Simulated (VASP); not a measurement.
# Relaxed cell of BaZn2As2: a test of cutoff and mesh

How far does the relaxed cell of BaZn2As2 depend on cutoff and k mesh? The starting structure is a computed structure from the Materials Project. The first relaxation on each setting starts from this cell expanded by 3 % in volume.

Method: Kohn-Sham DFT with plane waves and PAW; PBEsol, in VASP 6.6.1.

### Step 1. The starting structure

It takes space group I4/mmm (No. 139, tetragonal). Conventional cell: a = 4.108 Å, b = 4.108 Å, c = 13.622 Å, α = 90.00°, β = 90.00°, γ = 90.00°. Ba has 8 As at 3.46 Å nearest. Nearest to As lie 4 Zn at 2.55 Å and 4 Ba at 3.46 Å. Nearest to Zn lie 4 As at 2.55 Å. Farther neighbours are not listed.

Structure file:

```xyz
5
Lattice="0.0000 -4.1076 0.0000 -4.1076 0.0000 0.0000 2.0538 -2.0538 -6.8110" Properties=species:S:1:pos:R:3 pbc="T T T"
Ba    0.0000    0.0000    0.0000
As   -2.0538   -2.0538   -1.8882
As    0.0000   -4.1076   -4.9228
Zn    0.0000   -2.0538   -3.4055
Zn   -2.0538   -4.1076   -3.4055
```

### Step 2. Reference relaxation

This run starts from the cell of an earlier relaxation, which isn't shown; the restart sets up the plane waves anew.

Input file INCAR:

```
SYSTEM = BaZn2As2
PREC = Accurate
ENCUT = 450
EDIFF = 1E-06
NELM = 100
ISMEAR = 1
SIGMA = 0.15
LREAL = .FALSE.
ALGO = Normal
GGA = PS
NBANDS = 28
LORBIT = 11
LWAVE = .FALSE.
LCHARG = .FALSE.
KPAR = 8
IBRION = 2
NSW = 50
ISIF = 3
EDIFFG = -0.006
```

Input file POSCAR:

```
BaZn2As2
1.0
    0.0000000000     -4.0945524675      0.0000000000
   -4.0945524675      0.0000000000      0.0000000000
    2.0472762338     -2.0472762338     -6.6826489456
Ba As Zn
1 2 2
Direct
    0.0000000000      0.0000000000      0.0000000000
    0.3644288766      0.6355711234      0.2711422467
    0.6355711234      0.3644288766      0.7288577533
    0.2500000000      0.2500000000      0.5000000000
    0.7500000000      0.7500000000      0.5000000000
```

Input file KPOINTS:

```
Automatic mesh
0
Gamma
8 8 8
0 0 0
```

Potentials, in the order of the species: Ba_sv, As and Zn (PBE family, release 64).

Run with:

```console
$ mpirun -np 8 vasp_std
```

The log of the run:

```text
[banner, memory and clock lines left out]
running    8 mpi-ranks, on    1 nodes
 distrk:  each k-point on    1 cores,    8 groups
 distr:  one band on    1 cores,    1 groups

 POSCAR found type information on POSCAR BaAsZn
 POSCAR found :  3 types and       5 ions
|                                                                             |
|           W    W    AA    RRRRR   N    N  II  N    N   GGGG   !!!           |
|           W    W   A  A   R    R  NN   N  II  NN   N  G    G  !!!           |
|           W    W  A    A  R    R  N N  N  II  N N  N  G       !!!           |
|           W WW W  AAAAAA  RRRRR   N  N N  II  N  N N  G  GGG   !            |
|           WW  WW  A    A  R   R   N   NN  II  N   NN  G    G                |
|           W    W  A    A  R    R  N    N  II  N    N   GGGG   !!!           |
|                                                                             |
|     For optimal performance we recommend to set                             |
|       NCORE = 2 up to number-of-cores-per-socket                            |
|     NCORE specifies how many cores store one orbital (NPAR=cpu/NCORE).      |
|     This setting can greatly improve the performance of VASP for DFT.       |
|     The default, NCORE=1 might be grossly inefficient on modern             |
|     multi-core architectures or massively parallel machines. Do your        |
|     Unfortunately you need to use the default for GW and RPA                |
|     calculations (for HF NCORE is supported but not extensively tested      |
|     yet).                                                                   |
|                                                                             |

|                                                                             |
|               ----> ADVICE to this user running VASP <----                  |
|                                                                             |
|     You enforced a specific xc type in the INCAR file but a different       |
|     [... a line on the potential file left out ...]
|     I HOPE YOU KNOW WHAT YOU ARE DOING!                                     |
|                                                                             |

 LDA part: xc-table for (Slater+PW92), standard interpolation
 POSCAR, INCAR and KPOINTS ok, starting setup
 FFT: planning ... GRIDC
 FFT: planning ... GRID_SOFT
 FFT: planning ... GRID
 WAVECAR not read
 entering main loop
       N       E                     dE             d eps       ncg     rms          rms(c)
DAV:   1     0.290433393751E+03    0.29043E+03   -0.18523E+04  3304   0.155E+03
DAV:   2     0.928518305150E+01   -0.28115E+03   -0.27229E+03  3376   0.341E+02
DAV:   3    -0.191530146210E+02   -0.28438E+02   -0.27913E+02  3852   0.116E+02
DAV:   4    -0.200072856187E+02   -0.85427E+00   -0.85046E+00  4500   0.169E+01
DAV:   5    -0.200233619258E+02   -0.16076E-01   -0.16067E-01  4108   0.225E+00    0.707E+00
DAV:   6    -0.187611615654E+02    0.12622E+01   -0.57997E+00  4200   0.480E+01    0.576E+00
DAV:   7    -0.187563298254E+02    0.48317E-02   -0.14828E+00  3664   0.947E+00    0.280E+00
DAV:   8    -0.187469258101E+02    0.94040E-02   -0.49696E-02  4588   0.209E+00    0.849E-01
DAV:   9    -0.187447340256E+02    0.21918E-02   -0.85714E-03  4160   0.147E+00    0.975E-02
DAV:  10    -0.187447622335E+02   -0.28208E-04   -0.94309E-04  3736   0.246E-01    0.565E-02
DAV:  11    -0.187448030889E+02   -0.40855E-04   -0.13286E-04  4528   0.923E-02    0.223E-02
DAV:  12    -0.187448088439E+02   -0.57550E-05   -0.22292E-05  3760   0.503E-02    0.628E-03
DAV:  13    -0.187448090330E+02   -0.18918E-06   -0.27045E-06  3068   0.130E-02
   1 F= -.18744809E+02 E0= -.18744914E+02  d E =-.187448E+02
 curvature:   0.00 expect dE= 0.000E+00 dE for cont linesearch  0.000E+00
 trial: gam= 0.00000 g(F)=  0.138E-05 g(S)=  0.132E-04 ort = 0.000E+00 (trialstep = 0.100E+01)
 search vector abs. value=  0.146E-04
 reached required accuracy - stopping structural energy minimisation
```

The job ended after 23 s (8 MPI ranks of Intel Xeon Platinum 8488C (Sapphire Rapids), shared host; peak memory 2.4 GiB; 2.4 min of CPU time).

The logs omit lines about the potential files and the build; timing stands in the text.

OUTCAR, selected parts (step 2):

```text
ion  position               nearest neighbor table
   1  0.000  0.000  0.000-   2 3.42   3 3.42   3 3.42   2 3.42   3 3.42   2 3.42   2 3.42   3 3.42

  LATTYP: Found a body centered tetragonal cell.
 ALAT       =     4.0945524675
 C/A-ratio  =     3.2641657415

 Subroutine GETGRP returns: Found 16 space group operations
 (whereof 16 operations were pure point group operations)

The static configuration has the point symmetry D_4h.

 Found     59 irreducible k-points:

   k-points           NKPTS =     59   k-points in BZ     NKDIM =     59   number of bands    NBANDS=     28

   dimension x,y,z NGX =    28 NGY =   28 NGZ =   50
   dimension x,y,z NGXF=    56 NGYF=   56 NGZF=  100

   ENCUT  =  450.0 eV  33.07 Ry    5.75 a.u.   7.08  7.08 12.60*2*pi/ulx,y,z

   NELECT =      44.0000    total number of electrons

 k-points in reciprocal lattice and weights: Automatic mesh
   0.00000000  0.00000000  0.00000000       0.002
   0.12500000  0.00000000  0.00000000       0.016
   0.25000000  0.00000000  0.00000000       0.016
   0.37500000  0.00000000  0.00000000       0.016
   0.50000000  0.00000000  0.00000000       0.008
   0.12500000  0.12500000  0.00000000       0.008
   0.25000000  0.12500000  0.00000000       0.031
   0.37500000  0.12500000  0.00000000       0.031
   0.50000000  0.12500000  0.00000000       0.031
[...]
-0.12500000  0.12500000  0.37500000       0.008
   0.00000000  0.00000000  0.50000000       0.002

 average (electrostatic) potential at core
       1 -36.3582       2 -50.0935       3 -50.0935       4 -35.6954       5 -35.6954

 E-fermi :   3.8131

 k-point     1 :       0.0000    0.0000    0.0000
  band No.  band energies     occupation
    ...
     17      -1.4314      2.00000
     18       1.3059      2.00000
     19       1.3059      2.00000
     20       3.6807      2.01664
     21       3.6807      2.01663
     22       4.0025     -0.07049
     23       4.0841     -0.02836
     24       4.5074     -0.00000
     25       5.1528     -0.00000
     26       5.9784     -0.00000
    ...

 k-point     2 :       0.1250    0.0000    0.0000
  band No.  band energies     occupation
    ...
     18       0.6511      2.00000
     19       1.4599      2.00000
     20       2.5964      2.00000
     21       3.5379      2.02627
     22       3.7970      1.18014
     23       4.5021     -0.00000
     24       5.0928     -0.00000
     25       5.9504     -0.00000
     26       6.2224     -0.00000
     27       6.9756      0.00000
    ...

 k-point     3 :       0.2500    0.0000    0.0000
  band No.  band energies     occupation
    ...
     18      -0.4154      2.00000
     19       1.5797      2.00000
     20       1.8665      2.00000
     21       3.2412      2.00000
     22       3.2938      2.00001
     23       5.0620     -0.00000
     24       5.4328     -0.00000
     25       6.2705     -0.00000
     26       7.2244      0.00000
     27       7.8004      0.00000
    ...

  Total       -0.0208457     -0.0208457     -0.0223578      0.0000000     -0.0000000      0.0000000
  in kB       -0.2981029     -0.2981029     -0.3197266      0.0000000     -0.0000000      0.0000000
  external PRESSURE =      -0.3053108 kB  Pullay stress =       0.0000000 kB

  energy-cutoff  :      450.00
  volume of cell :      112.04
      direct lattice vectors                 reciprocal lattice vectors
     0.000000000 -4.094552467  0.000000000     0.000000000 -0.244226935  0.074820629
    -4.094552467  0.000000000  0.000000000    -0.244226935  0.000000000 -0.074820629
     2.047276234 -2.047276234 -6.682648946     0.000000000  0.000000000 -0.149641259

 POSITION                                       TOTAL-FORCE (eV/Angst)
 -----------------------------------------------------------------------------------
      0.00000      0.00000      0.00000        -0.000000     -0.000000      0.000000
     -2.04728     -2.04728     -1.81195        -0.000000      0.000000      0.003777
      0.00000     -4.09455     -4.87070         0.000000     -0.000000     -0.003777
      0.00000     -2.04728     -3.34132        -0.000000      0.000000      0.000000
     -2.04728     -4.09455     -3.34132         0.000000     -0.000000      0.000000
 -----------------------------------------------------------------------------------
    total drift:                               -0.000000     -0.000000     -0.000000

  FREE ENERGIE OF THE ION-ELECTRON SYSTEM (eV)
  ---------------------------------------------------
  free  energy   TOTEN  =       -18.7448090330 eV

  energy  without entropy=      -18.7451248579  energy(sigma->0) =      -18.74491431

 reached required accuracy - stopping structural energy minimisation

 total charge
# of ion       s       p       d       tot
------------------------------------------
    1        2.007   5.577   0.323   7.907
    2        1.224   1.569   0.024   2.817
    3        1.224   1.569   0.024   2.817
    4        0.547   0.465   9.761  10.773
    5        0.547   0.465   9.761  10.773
--------------------------------------------------
tot          5.549   9.644  19.894  35.087

[... 3 further parts left out ...]
```

CONTCAR:

```
BaZn2As2
   1.00000000000000
     0.0000000000000000   -4.0945524674999998    0.0000000000000000
    -4.0945524674999998    0.0000000000000000    0.0000000000000000
     2.0472762337999999   -2.0472762337999999   -6.6826489455999996
  Ba              As              Zn
     1     2     2
Direct
     0.0000000000000000    0.0000000000000000    0.0000000000000000
     0.3644288766000017    0.6355711233999983    0.2711422467000020
     0.6355711233999983    0.3644288766000017    0.7288577532999980
     0.2500000000000000    0.2500000000000000    0.5000000000000000
     0.7500000000000000    0.7500000000000000    0.5000000000000000
```

The PAW data sets were made with PBE, which is usual practice but a small mismatch for other functionals. The run keeps the 16 symmetry operations of its start, so it cannot find a distortion of lower symmetry.

The reference relaxation ends at 22.407 Å³ an atom.

### Step 3. Relaxation with a cutoff of 280 eV

Against step 2 the input has ENCUT = 280. This run starts from the cell of an earlier relaxation, which isn't shown; the restart sets up the plane waves anew.

INCAR, as its differences from that of step 2:

```diff
@@ -2,3 +2,3 @@
 PREC = Accurate
-ENCUT = 450
+ENCUT = 280
 EDIFF = 1E-06
```

Input file POSCAR:

```
BaZn2As2
1.0
    0.0000000000     -4.0911891814      0.0000000000
   -4.0911891814      0.0000000000      0.0000000000
    2.0455945907     -2.0455945907     -6.6794246425
Ba As Zn
1 2 2
Direct
    0.0000000000      0.0000000000      0.0000000000
    0.3645126891      0.6354873109      0.2709746217
    0.6354873109      0.3645126891      0.7290253783
    0.2500000000      0.2500000000      0.5000000000
    0.7500000000      0.7500000000      0.5000000000
```

KPOINTS is that of step 2.

Run with:

```console
$ mpirun -np 8 vasp_std
```

The log of the run:

```text
[banner, memory and clock lines left out]
running    8 mpi-ranks, on    1 nodes
[...]
[... a notice as in an earlier step ...]

 [... a notice as in an earlier step ...]

 LDA part: xc-table for (Slater+PW92), standard interpolation
 POSCAR, INCAR and KPOINTS ok, starting setup
[...]
entering main loop
       N       E                     dE             d eps       ncg     rms          rms(c)
DAV:   1     0.223222622644E+03    0.22322E+03   -0.14000E+04  3304   0.107E+03
DAV:   2    -0.812921848432E+00   -0.22404E+03   -0.21718E+03  3532   0.269E+02
DAV:   3    -0.195507578420E+02   -0.18738E+02   -0.18535E+02  3924   0.856E+01
DAV:   4    -0.200083031841E+02   -0.45755E+00   -0.45666E+00  4524   0.117E+01
[...]
DAV:  11    -0.187358589414E+02   -0.39822E-04   -0.11603E-04  4292   0.767E-02    0.204E-02
DAV:  12    -0.187358634549E+02   -0.45135E-05   -0.18336E-05  3800   0.427E-02    0.594E-03
DAV:  13    -0.187358636440E+02   -0.18914E-06   -0.22896E-06  2900   0.111E-02
   1 F= -.18735864E+02 E0= -.18735971E+02  d E =-.187359E+02
[... from here on, the cycles between the ionic steps are left out ...]
   2 F= -.18736075E+02 E0= -.18736171E+02  d E =-.211219E-03
   3 F= -.18736094E+02 E0= -.18736193E+02  d E =-.230855E-03
   4 F= -.18736092E+02 E0= -.18736190E+02  d E =-.228214E-03
   5 F= -.18736094E+02 E0= -.18736193E+02  d E =-.230281E-03
   6 F= -.18736130E+02 E0= -.18736222E+02  d E =-.356086E-04
   7 F= -.18736150E+02 E0= -.18736234E+02  d E =-.560118E-04
[...]
reached required accuracy - stopping structural energy minimisation
```

Wall time 36 s (8 MPI ranks); peak memory 1.9 GiB.

From OUTCAR (step 3):

```text
  Total        0.0216292      0.0216292      0.0080450      0.0000000     -0.0000000     -0.0000000
  in kB        0.3111416      0.3111416      0.1157290      0.0000000     -0.0000000     -0.0000000
  external PRESSURE =       0.2460041 kB  Pullay stress =       0.0000000 kB

 POSITION                                       TOTAL-FORCE (eV/Angst)
 -----------------------------------------------------------------------------------
     -0.00000     -0.00000     -0.00000         0.000000     -0.000000      0.000000
     -2.04362     -2.04362     -1.80404         0.000000     -0.000000      0.002133
      0.00000     -4.08723     -4.86301        -0.000000      0.000000     -0.002133
      0.00000     -2.04362     -3.33352        -0.000000     -0.000000      0.000000
     -2.04362     -4.08723     -3.33352         0.000000      0.000000      0.000000
 -----------------------------------------------------------------------------------
    total drift:                               -0.000000     -0.000000      0.000000

  FREE ENERGIE OF THE ION-ELECTRON SYSTEM (eV)
  ---------------------------------------------------
  free  energy   TOTEN  =       -18.7361499366 eV

  energy  without entropy=      -18.7364012962  energy(sigma->0) =      -18.73623372

[... 2 parts as in an earlier step ...]

[... 2 further parts left out ...]
[key lines of the parts left out:]
E-fermi :   3.8609
```

With a cutoff of 280 eV the cell ends at 22.275 Å³ an atom, -0.59 % from the reference.

### Step 4. Relaxation with a 4×4×4 mesh

Against step 2 the input has a 4×4×4 mesh. This run starts from the cell of an earlier relaxation, which isn't shown; the restart sets up the plane waves anew.

INCAR, as its differences from that of step 3:

```diff
@@ -2,3 +2,3 @@
 PREC = Accurate
-ENCUT = 280
+ENCUT = 450
 EDIFF = 1E-06
```

Input file POSCAR:

```
BaZn2As2
1.0
    0.0000000000     -4.1040870308      0.0000000000
   -4.1040870308      0.0000000000      0.0000000000
    2.0520435154     -2.0520435154     -6.6421807353
Ba As Zn
1 2 2
Direct
    0.0000000000      0.0000000000      0.0000000000
    0.3647570654      0.6352429346      0.2704858692
    0.6352429346      0.3647570654      0.7295141308
    0.2500000000      0.2500000000      0.5000000000
    0.7500000000      0.7500000000      0.5000000000
```

Input file KPOINTS:

```
Automatic mesh
0
Gamma
4 4 4
0 0 0
```

Run with:

```console
$ mpirun -np 8 vasp_std
```

The log of the run:

```text
[... set-up lines as in an earlier step ...]
 entering main loop
       N       E                     dE             d eps       ncg     rms          rms(c)
DAV:   1     0.288538330017E+03    0.28854E+03   -0.18832E+04   728   0.158E+03
DAV:   2     0.814265030479E+01   -0.28040E+03   -0.27118E+03   760   0.338E+02
DAV:   3    -0.191183238598E+02   -0.27261E+02   -0.26923E+02   840   0.114E+02
DAV:   4    -0.199200831672E+02   -0.80176E+00   -0.79864E+00   984   0.171E+01
[...]
DAV:  11    -0.186287178866E+02   -0.44393E-04   -0.11768E-04  1000   0.826E-02    0.226E-02
DAV:  12    -0.186287244451E+02   -0.65585E-05   -0.21714E-05   856   0.496E-02    0.513E-03
DAV:  13    -0.186287246986E+02   -0.25352E-06   -0.23869E-06   632   0.997E-03
   1 F= -.18628725E+02 E0= -.18629660E+02  d E =-.186287E+02
[...]
N       E                     dE             d eps       ncg     rms          rms(c)
DAV:   1    -0.186292737723E+02   -0.54933E-03   -0.82959E-03   904   0.119E+00    0.160E-01
DAV:   2    -0.186288233333E+02    0.45044E-03   -0.20455E-03   908   0.790E-01    0.581E-02
DAV:   3    -0.186287647019E+02    0.58631E-04   -0.79771E-05   992   0.902E-02    0.293E-02
DAV:   4    -0.186287479031E+02    0.16799E-04   -0.35383E-05  1020   0.343E-02    0.751E-03
DAV:   5    -0.186287477636E+02    0.13957E-06   -0.34639E-06   684   0.146E-02
   2 F= -.18628748E+02 E0= -.18629682E+02  d E =-.230649E-04
 trial-energy change:   -0.000023  1 .order   -0.000004   -0.000043    0.000034
 step:   0.7931(harm=  0.5565)  dis= 0.00008  next Energy=   -18.628751 (dE=-0.265E-04)
[...]
N       E                     dE             d eps       ncg     rms          rms(c)
DAV:   1    -0.186287696463E+02   -0.21743E-04   -0.33210E-04   904   0.238E-01    0.323E-02
DAV:   2    -0.186287512851E+02    0.18361E-04   -0.84651E-05   916   0.160E-01    0.119E-02
DAV:   3    -0.186287486067E+02    0.26783E-05   -0.32228E-06   716   0.180E-02    0.601E-03
DAV:   4    -0.186287475971E+02    0.10097E-05   -0.14006E-06   460   0.854E-03    0.160E-03
DAV:   5    -0.186287474594E+02    0.13764E-06   -0.39410E-07   424   0.538E-03
   3 F= -.18628747E+02 E0= -.18629682E+02  d E =-.227608E-04
[...]
reached required accuracy - stopping structural energy minimisation
```

It took 18 s on 8 MPI ranks; peak memory 1.8 GiB; 1.8 min of CPU time.

OUTCAR, selected parts (step 4):

```text
  Total        0.0018170      0.0018170      0.0007984      0.0000000      0.0000000      0.0000000
  in kB        0.0260440      0.0260440      0.0114437      0.0000000      0.0000000      0.0000000
  external PRESSURE =       0.0211772 kB  Pullay stress =       0.0000000 kB

 POSITION                                       TOTAL-FORCE (eV/Angst)
 -----------------------------------------------------------------------------------
     -0.00000      0.00000      0.00000         0.000000      0.000000      0.000000
     -2.05144     -2.05144     -1.79601         0.000000     -0.000000      0.005435
      0.00000     -4.10288     -4.84422        -0.000000      0.000000     -0.005435
      0.00000     -2.05144     -3.32012         0.000000     -0.000000      0.000000
     -2.05144     -4.10288     -3.32012        -0.000000     -0.000000     -0.000000
 -----------------------------------------------------------------------------------
    total drift:                               -0.000000     -0.000000     -0.000000

  FREE ENERGIE OF THE ION-ELECTRON SYSTEM (eV)
  ---------------------------------------------------
  free  energy   TOTEN  =       -18.6287474594 eV

  energy  without entropy=      -18.6315516816  energy(sigma->0) =      -18.62968220

[... 1 part as in an earlier step ...]

[... 3 further parts left out ...]
[key lines of the parts left out:]
E-fermi :   3.6490
```

With a 4×4×4 mesh the cell ends at 22.356 Å³ an atom, -0.23 % from the reference, a by +0.2 % and c by -0.6 %.

[end of part 1 of 2]

[Lines on the potential files, build, host, timing and source positions are cut from VASP's logs without a mark.]

[Logs are printed without paths, hosts, clocks, repeated set-up lines and the standing remarks that a program may print on its own settings, such as how far it seeks lower states.]

[Hosts, paths, dates, database ids (printed as entryN), source tags and the programs' standing remarks are cut or masked in the printed files.]
